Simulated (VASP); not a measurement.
# K8Mg8BrF23 (a cell with a defect) in VASP: relaxation of the atoms with PBE

Aim: the relaxation of the atoms of K8Mg8BrF23 (a cell with a defect) with PBE.

Everything below comes from runs of VASP 6.6.1. Logs are shortened: lines on timing, memory, paths and dates and some standing lists are left out, and cuts for length are marked.

## 1. The cell of the first run

The cell holds a defect, 40 atoms: a = 7.972 Å, b = 7.972 Å, c = 7.972 Å, α = 90.00°, β = 90.00°, γ = 90.00°.

## 2. Relaxation of the atoms, PBE

File INCAR:

```
PREC = Accurate
ENCUT = 520
EDIFF = 1E-6
ISMEAR = -1
SIGMA = 0.02
LREAL = Auto
LASPH = T
NELM = 100
ALGO = Normal
ISIF = 2
LWAVE = F
LCHARG = F
GGA = PE
IBRION = 2
NSW = 100
EDIFFG = -0.02
KPAR = 2
NCORE = 2
```

File KPOINTS:

```
Automatic mesh
0
Gamma
  2 2 2
```

File POSCAR:

```
K8Mg8BrF23
1.0
    7.9718000000      0.0000000000      0.0000000000
    0.0000000000      7.9718000000      0.0000000000
    0.0000000000      0.0000000000      7.9718000000
K Mg Br F
8 8 1 23
Direct
    0.2500000000      0.2500000000      0.2500000000
    0.2500000000      0.2500000000      0.7500000000
    0.2500000000      0.7500000000      0.2500000000
    0.2500000000      0.7500000000      0.7500000000
    0.7500000000      0.2500000000      0.2500000000
    0.7500000000      0.2500000000      0.7500000000
    0.7500000000      0.7500000000      0.2500000000
    0.7500000000      0.7500000000      0.7500000000
    0.0000000000      0.0000000000      0.0000000000
    0.0000000000      0.0000000000      0.5000000000
    0.0000000000      0.5000000000      0.0000000000
    0.0000000000      0.5000000000      0.5000000000
    0.5000000000      0.0000000000      0.0000000000
    0.5000000000      0.0000000000      0.5000000000
    0.5000000000      0.5000000000      0.0000000000
    0.5000000000      0.5000000000      0.5000000000
    0.2500000000      0.0000000000      0.0000000000
    0.2500000000      0.0000000000      0.5000000000
    0.2500000000      0.5000000000      0.0000000000
    0.2500000000      0.5000000000      0.5000000000
    0.7500000000      0.0000000000      0.0000000000
    0.7500000000      0.0000000000      0.5000000000
    0.7500000000      0.5000000000      0.0000000000
    0.7500000000      0.5000000000      0.5000000000
    0.0000000000      0.2500000000      0.0000000000
    0.0000000000      0.2500000000      0.5000000000
    0.0000000000      0.7500000000      0.0000000000
    0.0000000000      0.7500000000      0.5000000000
    0.5000000000      0.2500000000      0.0000000000
    0.5000000000      0.2500000000      0.5000000000
    0.5000000000      0.7500000000      0.0000000000
    0.5000000000      0.7500000000      0.5000000000
    0.0000000000      0.0000000000      0.2500000000
    0.0000000000      0.0000000000      0.7500000000
    0.0000000000      0.5000000000      0.2500000000
    0.0000000000      0.5000000000      0.7500000000
    0.5000000000      0.0000000000      0.2500000000
    0.5000000000      0.0000000000      0.7500000000
    0.5000000000      0.5000000000      0.2500000000
    0.5000000000      0.5000000000      0.7500000000
```

Potentials or basis: VASP PAW PBE potentials, release 64 (K_sv, Mg, Br, F).

On the command line:

```
cat potpaw_PBE.64/K_sv/POTCAR potpaw_PBE.64/Mg/POTCAR potpaw_PBE.64/Br/POTCAR potpaw_PBE.64/F/POTCAR > POTCAR
mpirun -np 4 vasp_std > vasp.out
```

OUTCAR:

```text
PREC = Accurate
   ENCUT = 520
   EDIFF = 1E-6
   ISMEAR = -1
   LREAL = Auto
   LASPH = T
   NELM = 100
   ISIF = 2
   GGA = PE
   IBRION = 2
   NSW = 100
   EDIFFG = -0.02

 ion  position               nearest neighbor table
   1  0.250  0.250  0.250-  17 2.82  18 2.82  19 2.82  20 2.82  25 2.82  26 2.82  29 2.82  30 2.82
                            33 2.82  35 2.82  37 2.82  39 2.82  13 3.45  14 3.45  15 3.45  16 3.45
   2  0.250  0.250  0.750-  17 2.82  18 2.82  19 2.82  20 2.82  25 2.82  26 2.82  29 2.82  30 2.82
                            34 2.82  36 2.82  38 2.82  40 2.82  13 3.45  14 3.45  15 3.45  16 3.45
   3  0.250  0.750  0.250-  17 2.82  18 2.82  19 2.82  20 2.82  27 2.82  28 2.82  31 2.82  32 2.82
                            33 2.82  35 2.82  37 2.82  39 2.82  13 3.45  14 3.45  15 3.45  16 3.45
   4  0.250  0.750  0.750-  17 2.82  18 2.82  19 2.82  20 2.82  27 2.82  28 2.82  31 2.82  32 2.82
                            34 2.82  36 2.82  38 2.82  40 2.82  13 3.45  14 3.45  15 3.45  16 3.45
   5  0.750  0.250  0.250-  21 2.82  22 2.82  23 2.82  24 2.82  25 2.82  26 2.82  29 2.82  30 2.82
                            33 2.82  35 2.82  37 2.82  39 2.82  13 3.45  14 3.45  15 3.45  16 3.45
   6  0.750  0.250  0.750-  21 2.82  22 2.82  23 2.82  24 2.82  25 2.82  26 2.82  29 2.82  30 2.82
                            34 2.82  36 2.82  38 2.82  40 2.82  13 3.45  14 3.45  15 3.45  16 3.45
   7  0.750  0.750  0.250-  21 2.82  22 2.82  23 2.82  24 2.82  27 2.82  28 2.82  31 2.82  32 2.82
                            33 2.82  35 2.82  37 2.82  39 2.82  13 3.45  14 3.45  15 3.45  16 3.45
   8  0.750  0.750  0.750-  21 2.82  22 2.82  23 2.82  24 2.82  27 2.82  28 2.82  31 2.82  32 2.82
                            34 2.82  36 2.82  38 2.82  40 2.82  13 3.45  14 3.45  15 3.45  16 3.45
   9  0.000  0.000  0.000-  17 1.99  21 1.99  25 1.99  27 1.99  33 1.99  34 1.99   7 3.45   8 3.45
[... 37 lines left out ...]
  39  0.500  0.500  0.250-  15 1.99  16 1.99   5 2.82   7 2.82   1 2.82   3 2.82
  40  0.500  0.500  0.750-  15 1.99  16 1.99   6 2.82   8 2.82   2 2.82   4 2.82

  LATTYP: Found a simple cubic cell.
 ALAT       =     7.9718000000

  Lattice vectors:

 A1 = (   7.9718000000,   0.0000000000,   0.0000000000)
 A2 = (   0.0000000000,   7.9718000000,   0.0000000000)
 A3 = (   0.0000000000,   0.0000000000,   7.9718000000)

Analysis of symmetry for initial positions (statically):
=====================================================================
 Subroutine PRICEL returns:
 Original cell was already a primitive cell.

 Routine SETGRP: Setting up the symmetry group for a
 simple cubic supercell.

 Subroutine GETGRP returns: Found 16 space group operations
 (whereof  8 operations were pure point group operations)
 out of a pool of 48 trial point group operations.

The static configuration has the point symmetry C_4v.
 The point group associated with its full space group is D_4h.

Analysis of symmetry for dynamics (positions and initial velocities):
=====================================================================
 Subroutine PRICEL returns:
 Original cell was already a primitive cell.

 Routine SETGRP: Setting up the symmetry group for a
 simple cubic supercell.

 Subroutine GETGRP returns: Found 16 space group operations
 (whereof  8 operations were pure point group operations)
 out of a pool of 48 trial point group operations.

The dynamic configuration has the point symmetry C_4v.
 The point group associated with its full space group is D_4h.

 Subroutine INISYM returns: Found 16 space group operations
 (whereof  8 operations are pure point group operations),
 and found     1 'primitive' translations

----------------------------------------------------------------------------------------

                                     Primitive cell

  volume of cell :     506.6047

  direct lattice vectors                    reciprocal lattice vectors
     7.971800000  0.000000000  0.000000000     0.125442184  0.000000000  0.000000000
     0.000000000  7.971800000  0.000000000     0.000000000  0.125442184  0.000000000
     0.000000000  0.000000000  7.971800000     0.000000000  0.000000000  0.125442184

  length of vectors
     7.971800000  7.971800000  7.971800000     0.125442184  0.125442184  0.125442184

  position of ions in fractional coordinates (direct lattice)
     0.250000000  0.250000000  0.250000000
     0.250000000  0.250000000  0.750000000
     0.250000000  0.750000000  0.250000000
     0.250000000  0.750000000  0.750000000
     0.750000000  0.250000000  0.250000000
     0.750000000  0.250000000  0.750000000
[... 32 lines left out ...]
     0.500000000  0.500000000  0.250000000
     0.500000000  0.500000000  0.750000000

  ion indices of the primitive-cell ions
   primitive index   ion index
                 1           1
[... 57 lines left out ...]

  Shift w.r.t. Gamma in fractional coordinates (k-lattice)
     0.000000000  0.000000000  0.000000000

 Subroutine IBZKPT returns following result:
 ===========================================

 Found      6 irreducible k-points:

 Following reciprocal coordinates:
            Coordinates               Weight
  0.000000  0.000000  0.000000      1.000000
  0.500000  0.000000  0.000000      1.000000
  0.000000  0.500000  0.000000      2.000000
  0.500000  0.500000  0.000000      2.000000
  0.000000  0.500000  0.500000      1.000000
  0.500000  0.500000  0.500000      1.000000
   k-points           NKPTS =      6   k-points in BZ     NKDIM =      6   number of bands    NBANDS=    153
   number of dos      NEDOS =    301   number of ions     NIONS =     40
   total plane-waves  NPLWV = 216000
   dimension x,y,z NGX =    60 NGY =   60 NGZ =   60
   dimension x,y,z NGXF=   120 NGYF=  120 NGZF=  120
   ions per type =               8   8   1  23
   NGX,Y,Z   is equivalent  to a cutoff of  12.51, 12.51, 12.51 a.u.
   NGXF,Y,Z  is equivalent  to a cutoff of  25.03, 25.03, 25.03 a.u.
 SYSTEM =  unknown system
   PREC   = accura    normal or accurate (medium, high low for compatibility)
   ISTART =      0    job   : 0-new  1-cont  2-samecut
   ICHARG =      2    charge: 1-file 2-atom 10-const
   ISPIN  =      1    spin polarized calculation?
   LNONCOLLINEAR =      F non collinear calculations
   LSORBIT =      F    spin-orbit coupling
   LASPH  =      T    aspherical Exc in radial PAW
   ENCUT  =  520.0 eV  38.22 Ry    6.18 a.u.  14.82 14.82 14.82*2*pi/ulx,y,z
   NELM   =    100;   NELMIN=  2; NELMDL= -5     # of ELM steps
   EDIFF  = 0.1E-05   stopping-criterion for ELM
   LREAL  =      T    real-space projection
   EDIFFG = -.2E-01   stopping-criterion for IOM
   NSW    =    100    number of steps for IOM
   IBRION =      2    ionic relax: 0-MD 1-quasi-New 2-CG
   NFREE  =      1    steps in history (QN), initial steepest desc. (CG)
   ISIF   =      2    stress and relaxation
   ISYM   =      2    0-nonsym 1-usesym 2-fastsym
   POTIM  = 0.5000    time-step for ionic-motion
   TEBEG  =    0.0;   TEEND  =   0.0 temperature during run
   PSTRESS=    0.0 pullay stress
   NELECT =     256.0000    total number of electrons
   NUPDOWN=      -1.0000    fix difference up-down
   EMIN   =  10.00;   EMAX   =-10.00  energy-range for DOS
   EFERMI =   0.00;   METHOD = LEGACY
   ISMEAR =    -1;   SIGMA  =   0.02  broadening in eV -4-tet -1-fermi 0-gaus
   EFERMI_NEDOS =   21; number of points for ismear=-14 and -15
   IALGO  =     38    algorithm
   IMIX   =      4    mixing-type and parameters
     AMIX     =   0.40;   BMIX     =  1.00
     AMIX_MAG =   1.60;   BMIX_MAG =  1.00
  volume/ion in A,a.u.               =      12.67        85.47
  Fermi-wavevector in a.u.,A,eV,Ry     =   1.303962  2.464132 23.134232  1.700318
  Thomas-Fermi vector in A             =   2.434930
   LORBIT       =      0    0 simple, 1 ext, 2 COOP (PROOUT), +10 PAW based schemes
   GGA     = PE    functional components
   LHFCALC =     F    Hartree Fock is set to
   AEXX    =    0.0000 exact exchange contribution
   IVDW    =     0    specifies the selected vdW correction
   LEPSILON=     F    determine dielectric tensor
   LRPA    =     F    only Hartree local field effects (RPA)
 conjugate gradient relaxation of ions
 non-spin polarized calculation
  energy-cutoff  :      520.00
  volume of cell :      506.60
 maximum number of plane-waves:     13704
 NGX is ok and might be reduce to    60
   NGX = 29   NGY = 29   NGZ = 29

--------------------------------------- Ionic step        1  -------------------------------------------

 number of electron     255.9999676 magnetization

 Free energy of the ion-electron system (eV)
  ---------------------------------------------------
  ext. energy  EPLUGINS =         0.00000000
  ---------------------------------------------------
  free energy    TOTEN  =      -186.76268152 eV

  energy without entropy =     -186.76268152  energy(sigma->0) =     -186.76268152

------------------------ aborting loop because EDIFF is reached ----------------------------------------

  FORCE on cell =-STRESS in cart. coord.  units (eV):
  Direction    XX          YY          ZZ          XY          YZ          ZX
  --------------------------------------------------------------------------------------
  -------------------------------------------------------------------------------------
  Total       49.1211594     19.2255165     19.2255165     -0.0000000     -0.0000000      0.0000000
  in kB      155.3495530     60.8022172     60.8022172     -0.0000000     -0.0000000      0.0000000
  external PRESSURE =      92.3179958 kB  Pullay stress =       0.0000000 kB
[... 203 lines left out ...]
  FREE ENERGIE OF THE ION-ELECTRON SYSTEM (eV)
  ---------------------------------------------------
  free  energy   TOTEN  =      -188.6822960357 eV

  energy  without entropy=     -188.6822960357  energy(sigma->0) =     -188.68229604

[... ionic steps 4 to 10 ...]

--------------------------------------- Ionic step       11  -------------------------------------------

 number of electron     255.9999749 magnetization

------------------------ aborting loop because EDIFF is reached ----------------------------------------
[... 143 lines left out ...]
--------------------------------------- Ionic step       13  -------------------------------------------

 number of electron     255.9999768 magnetization

 Free energy of the ion-electron system (eV)
  ---------------------------------------------------
  ext. energy  EPLUGINS =         0.00000000
  ---------------------------------------------------
  free energy    TOTEN  =      -189.21503958 eV

  energy without entropy =     -189.21503958  energy(sigma->0) =     -189.21503958

 E-fermi :   0.3616     XC(G=0):  -9.8053

 val. band max:       -0.1427739178   @ k =   0.0000   0.0000   0.0000
 cond. band min:       6.1414580191   @ k =   0.0000   0.0000   0.0000
 fundamental gap:      6.2842319369
 Fermi energy:         0.3616373250

 k-point     1 :       0.0000    0.0000    0.0000
  band No.  band energies     occupation
      1     -27.0272      2.00000
      2     -26.9973      2.00000
      3     -26.9973      2.00000
      4     -26.9767      2.00000
      5     -26.8745      2.00000
      6     -26.8477      2.00000
[... 847 lines left out ...]
    139       9.5359      0.00000
    140       9.6794      0.00000
 [bands above 140 left out]

------------------------ aborting loop because EDIFF is reached ----------------------------------------

  FORCE on cell =-STRESS in cart. coord.  units (eV):
  Direction    XX          YY          ZZ          XY          YZ          ZX
  --------------------------------------------------------------------------------------
  -------------------------------------------------------------------------------------
  Total       39.7742465     18.4450982     18.4450982      0.0000000      0.0000000      0.0000000
  in kB      125.7892015     58.3340824     58.3340824      0.0000000      0.0000000      0.0000000
  external PRESSURE =      80.8191221 kB  Pullay stress =       0.0000000 kB
[... 55 lines left out ...]
  FREE ENERGIE OF THE ION-ELECTRON SYSTEM (eV)
  ---------------------------------------------------
  free  energy   TOTEN  =      -189.2150395803 eV

  energy  without entropy=     -189.2150395803  energy(sigma->0) =     -189.21503958

 reached required accuracy - stopping structural energy minimisation
```

Wall time 13 min (4 MPI ranks of Intel Xeon 6975P-C (Granite Rapids), shared host); peak memory 0.44 GiB.

What came out:

```yaml
Free_energy: -189.2150 eV
Energy_gained_by_relaxing: 61.3 meV/atom
Ionic_steps: 13
Pressure_after_relaxing: 8.1 GPa
Largest_force_after_relaxing: 0.016 eV/Å
Band_gap_on_the_k_mesh: 6.28 eV
```

Forces in eV/Å, atoms in the order of the input:
```
K    0.000 -0.007 -0.007
K    0.000 -0.007  0.007
K    0.000  0.007 -0.007
K    0.000  0.007  0.007
K    0.000 -0.001 -0.001
K    0.000 -0.001  0.001
K    0.000  0.001 -0.001
K    0.000  0.001  0.001
Mg  -0.015  0.000  0.000
Mg   0.000  0.000  0.000
Mg   0.000  0.000  0.000
Mg  -0.006  0.000  0.000
Mg   0.015  0.000  0.000
Mg   0.000  0.000  0.000
Mg   0.000  0.000  0.000
Mg   0.006  0.000  0.000
Br   0.000  0.000  0.000
F    0.000  0.000  0.000
F    0.000  0.000  0.000
F    0.000  0.000  0.000
F    0.000  0.000  0.000
F    0.000  0.000  0.000
F    0.000  0.000  0.000
F    0.000  0.000  0.000
F    0.002  0.005  0.000
F    0.016  0.001  0.000
F    0.002 -0.005  0.000
F    0.016 -0.001  0.000
F   -0.002  0.005  0.000
F   -0.016  0.001  0.000
F   -0.002 -0.005  0.000
F   -0.016 -0.001  0.000
F    0.002  0.000  0.005
F    0.002  0.000 -0.005
F    0.016  0.000  0.001
F    0.016  0.000 -0.001
F   -0.002  0.000  0.005
F   -0.002  0.000 -0.005
F   -0.016  0.000  0.001
F   -0.016  0.000 -0.001
```

Stress tensor (GPa, compression positive):
```
12.58  0.00  0.00
 0.00  5.83  0.00
 0.00  0.00  5.83
```

The path:
```tsv
step	energy change (eV)	largest force (eV/Å)	pressure (GPa)
1	0.0000	8.2845	9.23
2	-0.6222	8.3889	9.00
3	-1.9196	0.7041	8.15
4	-1.9198	0.6933	8.15
5	-2.1485	0.4800	8.06
6	-2.3740	0.4160	8.04
7	-2.4399	0.1397	8.06
8	-2.4421	0.1819	8.07
9	-2.4472	0.2292	8.09
10	-2.4472	0.2033	8.08
11	-2.4514	0.0691	8.08
12	-2.4519	0.0369	8.07
13	-2.4524	0.0159	8.08
```

Final structure:
```cif
data_structure
_symmetry_space_group_name_H-M 'P 1'
_symmetry_Int_Tables_number 1
_cell_length_a 7.9718
_cell_length_b 7.9718
_cell_length_c 7.9718
_cell_angle_alpha 90.000
_cell_angle_beta 90.000
_cell_angle_gamma 90.000
_cell_volume 506.60
loop_
_atom_site_label
_atom_site_type_symbol
_atom_site_fract_x
_atom_site_fract_y
_atom_site_fract_z
_atom_site_occupancy
K1 K 0.25000 0.26300 0.26300 1
K2 K 0.25000 0.26300 0.73700 1
K3 K 0.25000 0.73700 0.26300 1
K4 K 0.25000 0.73700 0.73700 1
K5 K 0.75000 0.25443 0.25443 1
K6 K 0.75000 0.25443 0.74557 1
K7 K 0.75000 0.74557 0.25443 1
K8 K 0.75000 0.74557 0.74557 1
Mg1 Mg 0.97015 0.00000 0.00000 1
Mg2 Mg 0.99691 0.00000 0.50000 1
Mg3 Mg 0.99691 0.50000 0.00000 1
Mg4 Mg 0.99797 0.50000 0.50000 1
Mg5 Mg 0.52985 0.00000 0.00000 1
Mg6 Mg 0.50309 0.00000 0.50000 1
Mg7 Mg 0.50309 0.50000 0.00000 1
Mg8 Mg 0.50203 0.50000 0.50000 1
Br1 Br 0.25000 0.00000 0.00000 1
F1 F 0.25000 0.00000 0.50000 1
F2 F 0.25000 0.50000 0.00000 1
F3 F 0.25000 0.50000 0.50000 1
F4 F 0.75000 0.00000 0.00000 1
F5 F 0.75000 0.00000 0.50000 1
F6 F 0.75000 0.50000 0.00000 1
F7 F 0.75000 0.50000 0.50000 1
F8 F 0.98170 0.25323 0.00000 1
F9 F 0.00087 0.25144 0.50000 1
F10 F 0.98170 0.74677 0.00000 1
F11 F 0.00087 0.74856 0.50000 1
F12 F 0.51830 0.25323 0.00000 1
F13 F 0.49913 0.25144 0.50000 1
F14 F 0.51830 0.74677 0.00000 1
F15 F 0.49913 0.74856 0.50000 1
F16 F 0.98170 0.00000 0.25323 1
F17 F 0.98170 0.00000 0.74677 1
F18 F 0.00087 0.50000 0.25144 1
F19 F 0.00087 0.50000 0.74856 1
F20 F 0.51830 0.00000 0.25323 1
F21 F 0.51830 0.00000 0.74677 1
F22 F 0.49913 0.50000 0.25144 1
F23 F 0.49913 0.50000 0.74856 1
```
